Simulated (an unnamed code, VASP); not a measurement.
**Cross-check of RbCl between VASP and the unnamed code**

Aim: how closely do two programs agree when they are given the same cell, functional and k mesh? The cell is taken from a series of runs on this material, whose earlier steps may have relaxed, scaled, displaced or heated it; both programs get it as it stands.

Calculated with the unnamed code; plane waves, with VASP 6.6.1 beside it; LDA.

### Step 1. The structure

Symmetry: Fm-3m, No. 225, cubic system. Conventional cell: a = 6.378 Å, b = 6.378 Å, c = 6.378 Å, α = 90.00°, β = 90.00°, γ = 90.00°. Nearest to Rb lie 6 Cl at 3.19 Å. Nearest to Cl lie 6 Rb at 3.19 Å. Farther neighbours and most contacts between anions are not listed.

### Step 2. The unnamed code: zone-centre phonons, LDA

Unnamed-code runs on norm-conserving files, of PseudoDojo where its log says so.

Second derivatives magnify differences that forces hide, and they need a tight electronic threshold.

Contents of input.yaml:

```yaml
crystal:
  lattice:
    - [0.0, 3.188978174, 3.188978174]
    - [3.188978174, 0.0, 3.188978174]
    - [3.188978174, 3.188978174, 0.0]
  atoms:
    - { symbol: Rb, position: [0.0, 0.0, 0.0] }
    - { symbol: Cl, position: [0.5, 0.5, 0.5] }
kpoints:
  mp_grid: { grid: [6, 6, 6] }
hamiltonian:
  xc: lda
  pseudopotentials: { kind: nc, accuracy: standard }
scf:
  occupations: { method: fixed }
output:
  eigenvalues: true
basis:
  ecutwfc: 653.073
phonons:
  method: dfpt
  dielectric: true
  rigid_motions: translations
  raman: true
```

Started as:

```bash
$ dft run input.yaml --threads 2 --pin off --max-ram 4096MiB --backend cpu --events-out ev --progress --plain --runs-dir out
```

The program printed:

```text
Warning: basis.ecutwfc = 653.073 eV is below the records' recommended 761.918815 eV, and the density's cutoff is lower with it unless basis.ecutrho_ratio is high enough to keep the records' density cutoff: compare with a run at a higher cutoff
Engine: dft, aarch64-unknown-linux-gnu
Pseudopotentials: kind: nc
Pseudopotential: Rb, nc, valence charge 9, recommended cutoff 571.439111 eV (normal), Rb.nc.paw (PseudoDojo's, or run here from an input of PseudoDojo's; its table is named by hamiltonian.pseudopotentials.accuracy)
Pseudopotential: Cl, nc, valence charge 7, recommended cutoff 761.918815 eV (normal), Cl.nc.paw (PseudoDojo's, or run here from an input of PseudoDojo's; its table is named by hamiltonian.pseudopotentials.accuracy)
Functional definition: SPW92
  exchange = slater_x
  correlation = pw_c
Crystal: 2 atoms, lattice volume = 64.861 Å³
Basis set: ecut = 653.073 eV, 2445 PW (Γ), exchange–correlation on 80×80×80 points (8 copies of the dense FFT grid, shifted against one another)
Bands: 12, of which v1, the nominal top of the filled ones, is band 8 counted from 1 (7 counted from 0)
Symmetry: 48 space group operations
k-points: 30 of 216 (irreducible under 8 space group operations, time reversal used)
Non-local potential: Rb, projectors of the file, l = 0: 2, l = 1: 2, l = 2: 2
Non-local potential: Cl, projectors of the file, l = 0: 2, l = 1: 2, l = 2: 2
Initial density: superposition of atomic densities (chi_scale 0.1, normalization cell, long waves kept (reshape's long-wave potential 0.00 eV rms))
Initial wavefunctions: pseudopotential atomic-orbital guess
Functional: x = slater, c = lda
SCF iter   1: F=—  HF=-1188.617316 eV  |F-HF|=—  |Δ(HF+E_count)|=         —  Δρ=4.04e-2  dr2=1.86e0  ethr=3.10e-3  ⟨swp⟩=5.2  Hψ=2115  notcnv=0  defer=32
preconditioner: auto → none  [insulator: Δε(μ)=3.696 eV  Ē_g=13.573 eV  n_scr=14 (ndim 8)  ℏωp=17.3 eV  f_vac=0.000  ε∞_Penn≈2.6]
SCF iter   2: F=—  HF=-1187.877760 eV  |F-HF|=—  |Δ(HF+E_count)|=   7.40e-1  Δρ=1.12e-2  dr2=1.28e-1  ethr=3.10e-3  ⟨swp⟩=3.0  Hψ=1053  notcnv=0  defer=40
SCF iter   3: F=—  HF=-1187.843308 eV  |F-HF|=—  |Δ(HF+E_count)|=   3.45e-2  Δρ=3.71e-3  dr2=1.17e-2  ethr=8.00e-4  ⟨swp⟩=2.0  Hψ=544  notcnv=0  defer=58
SCF iter   4: F=—  HF=-1187.842561 eV  |F-HF|=—  |Δ(HF+E_count)|=   7.47e-4  Δρ=1.00e-3  dr2=7.38e-4  ethr=7.30e-5  ⟨swp⟩=2.3  Hψ=647  notcnv=0  defer=58
SCF iter   5: F=—  HF=-1187.842707 eV  |F-HF|=—  |Δ(HF+E_count)|=   1.46e-4  Δρ=7.31e-5  dr2=3.40e-6  ethr=4.61e-6  ⟨swp⟩=2.8  Hψ=629  notcnv=0  defer=58
SCF iter   6: F=—  HF=-1187.842707 eV  |F-HF|=—  |Δ(HF+E_count)|=   8.24e-7  Δρ=1.03e-5  dr2=3.22e-8  ethr=2.13e-8  ⟨swp⟩=2.5  Hψ=579  notcnv=0  defer=45
SCF iter   7: F=—  HF=-1187.842708 eV  |F-HF|=—  |Δ(HF+E_count)|=   1.68e-7  Δρ=1.14e-6  dr2=7.94e-10  ethr=2.01e-10  ⟨swp⟩=2.8  Hψ=601  notcnv=0  defer=18
SCF iter   8: F=-1187.842708 eV  HF=-1187.842708 eV  |F-HF|=8.41e-12  |Δ(HF+E_count)|=  2.76e-10  Δρ=1.87e-7  dr2=1.29e-11  ethr=1.00e-12  ⟨swp⟩=10.7  Hψ=2855  notcnv=0
SCF 1 converged in 8 iterations: F = -1187.842708 eV  dr2 = 1.29e-11
NSCF: frozen V_eff on 2 k-points
DFPT response loops at Γ: preconditioner auto → none (the input reference at scf.mixing.eps_inf says where Resta's filter doesn't serve); β = 0.50; Broyden in place of MSR1
── the response to a field inside a basis, on 6×6×6 k-points: an SCF that follows is theirs, and a resumed run solves both again ──
Bands: 9, of which v1, the nominal top of the filled ones, is band 8 counted from 1 (7 counted from 0)
k-points: 28 of 216 (irreducible under 12 space group operations)
Initial density: handed on by an earlier stage of this run
Initial wavefunctions: pseudopotential atomic-orbital guess (no wavefunctions were taken with the density)
Eigensolver: Dense (28 Hₖ)
SCF iter   1: F=—  HF=-1187.843187 eV  |F-HF|=—  |Δ(HF+E_count)|=         —  Δρ=2.17e-4  dr2=2.92e-6  ethr=1.00e-1
preconditioner: auto → none  [insulator: Δε(μ)=5.072 eV  Ē_g=12.032 eV  n_scr=14 (ndim 8)  ℏωp=17.3 eV  f_vac=0.059  ε∞_Penn≈3.1]
SCF iter   2: F=—  HF=-1187.843190 eV  |F-HF|=—  |Δ(HF+E_count)|=   2.08e-6  Δρ=1.08e-4  dr2=7.15e-7  ethr=1.82e-8
SCF iter   3: F=—  HF=-1187.843190 eV  |F-HF|=—  |Δ(HF+E_count)|=   7.48e-7  Δρ=9.44e-6  dr2=7.19e-8  ethr=4.47e-9
SCF iter   4: F=-1187.843190 eV  HF=-1187.843190 eV  |F-HF|=5.46e-12  |Δ(HF+E_count)|=   2.43e-8  Δρ=5.12e-7  dr2=4.92e-11  ethr=4.49e-10
SCF 1 converged in 4 iterations: F = -1187.843190 eV  dr2 = 4.92e-11
DFPT response loops at Γ: mixed as the last ones told, above
DFPT response loops at Γ: mixed as the last ones told, above
DFPT response loops at Γ: mixed as the last ones told, above
SCF converged after 8 iterations
Free energy (F): -1187.842708 eV
Harris-Foulkes:  -1187.842708 eV  (|F-HF|=8.41e-12)
Internal energy: -1187.842708 eV  (E = F + TS)
E sigma→0 (E₀):  -1187.842708 eV
Fermi energy:    1.445368 eV
--- Per-component energies (eV) ---
  E_band       = -97.419604
  E_kinetic    = 350.937389
  E_local      = -626.244593  (includes V_loc(G=0)·N_el)
  E_nonlocal   = 28.966733
  E_hartree    = 200.172263
  E_xc         = -313.837761
  E_vxc        = -251.423605  (∫ρ·V_xc dr)
  E_ewald      = -827.836739
  E_smearing   = -0.000000  (= −TS)
  E_closure    = -0.000000  (closes the sum)
  Σ components = -1187.842708   (vs F -1187.842708, Δ=0.00e0)
--- Band table (eV; the first three rows and the last of 30) ---
  k-point 0: bands = [... 4 lower, -6.2609, 1.4454, 1.4454, 1.4454, 6.2925, 9.1900, 9.1900, 9.1900]
  k-point 1: bands = [... 4 lower, -6.2470, 1.1131, 1.3240, 1.3240, 6.9989, 9.0006, 9.5731, 9.5731]
  k-point 2: bands = [... 4 lower, -6.2200, 0.5815, 1.0984, 1.0984, 8.4160, 9.0720, 10.6429, 10.6429]
  k-point 29: bands = [... 4 lower, -6.2805, 0.9913, 1.1566, 1.2637, 8.0025, 9.9027, 10.3769, 11.4472]
--- Phonons (Γ-DFPT): 2 representative perturbations + reference, on 30 of 216 k-points (Σ response iterations 6) ---
  k mesh reduced under 8 symmetry operations, with k and −k counted as one. Each operation leaves every solved perturbation unchanged. A smaller set is not considered because the run solves the response to a homogeneous field
  ASR residual: 4.743e-4 → 0.000e0 eV/Å²; symmetrization residual: 2.061e-6 eV/Å²
  ASR residual per site (eV/Å²): 2.76e-5 4.74e-4
  Γ frequencies (cm⁻¹): 0.00 0.00 0.00 131.90 131.90 131.90
  ε∞ (high-frequency dielectric tensor):
        2.519591    -0.000000    -0.000000
        0.000000     2.519591    -0.000000
        0.000000    -0.000000     2.519591
  ε⁰ (static dielectric tensor: ions relaxed, cell fixed):
        4.853174    -0.000000    -0.000000
        0.000000     4.853174    -0.000000
       -0.000000    -0.000000     4.853174
  ε⁰ − ε∞ (ionic part):
        2.333584    -0.000000    -0.000000
       -0.000000     2.333584    -0.000000
       -0.000000    -0.000000     2.333584
  softest optical mode at Γ: 131.90 cm⁻¹; the repairs (sum rule, projections) moved no ω² at Γ by more than (1.93 cm⁻¹)²
  Born effective charges Z* (e; rows j = field, columns β = displacement):
    site 0:
         1.15802    0.00000   -0.00000
        -0.00000    1.15802   -0.00000
        -0.00000   -0.00000    1.15802
    site 1:
        -1.15802   -0.00000    0.00000
         0.00000   -1.15802    0.00000
         0.00000    0.00000   -1.15802
  Z* charge neutrality: 8.932e-6 e pre-enforcement
  k-mesh period / interband length: 27.1 Å / 1.26 Å = 21.48 at k = (0.0000, 0.0000, 0.0000), direct gap 4.847 eV — 14 or more, which is no proof of convergence
  Raman tensors (in the event stream and the table raman_tensors.tsv): an entry may err by 6.0e-4 Å², one of the second-order susceptibility by 1.5e-20 pm/V (basis, points and sum rule); their sum over the sites missed zero by 3.212e-21 Å² ahead of its enforcement
  optical modes at Γ without the LO–TO term, one row a degenerate level:
      ω (cm⁻¹)  modes    IR ((D/Å)²/amu)  static Raman (Å⁴/amu)  depolarisation
        131.90      3             3.7042                 0.0000               —
  optical modes at Γ + LO–TO along q̂ = [1.0000, 0.0000, 0.0000]:
      ω (cm⁻¹)  modes    IR ((D/Å)²/amu)  static Raman (Å⁴/amu)  depolarisation
        131.90      2             2.4694                 0.0000               —
        183.07      1             1.2347                 0.0000               —
  optical modes at Γ + LO–TO along q̂ = [0.0000, 1.0000, 0.0000]:
      ω (cm⁻¹)  modes    IR ((D/Å)²/amu)  static Raman (Å⁴/amu)  depolarisation
        131.90      2             2.4694                 0.0000               —
        183.07      1             1.2347                 0.0000               —
  optical modes at Γ + LO–TO along q̂ = [0.0000, 0.0000, 1.0000]:
      ω (cm⁻¹)  modes    IR ((D/Å)²/amu)  static Raman (Å⁴/amu)  depolarisation
        131.90      2             2.4694                 0.0000               —
        183.07      1             1.2347                 0.0000               —
```

Elapsed: 2.5 min, on 2 threads of Arm Neoverse N1, shared host; peak memory 0.59 GiB.

(Continued in part 2 of 2.)

[Lines on the potential files, build, host, timing and source positions are cut from VASP's logs without a mark.]

[Logs are printed without paths, hosts, clocks, repeated set-up lines and the standing remarks that a program may print on its own settings, such as how far it seeks lower states.]

[Hosts, paths, dates, database ids (printed as entryN), source tags and the programs' standing remarks are cut or masked in the printed files.]

[VASP runs that did not converge can be left out without a line of their own.]
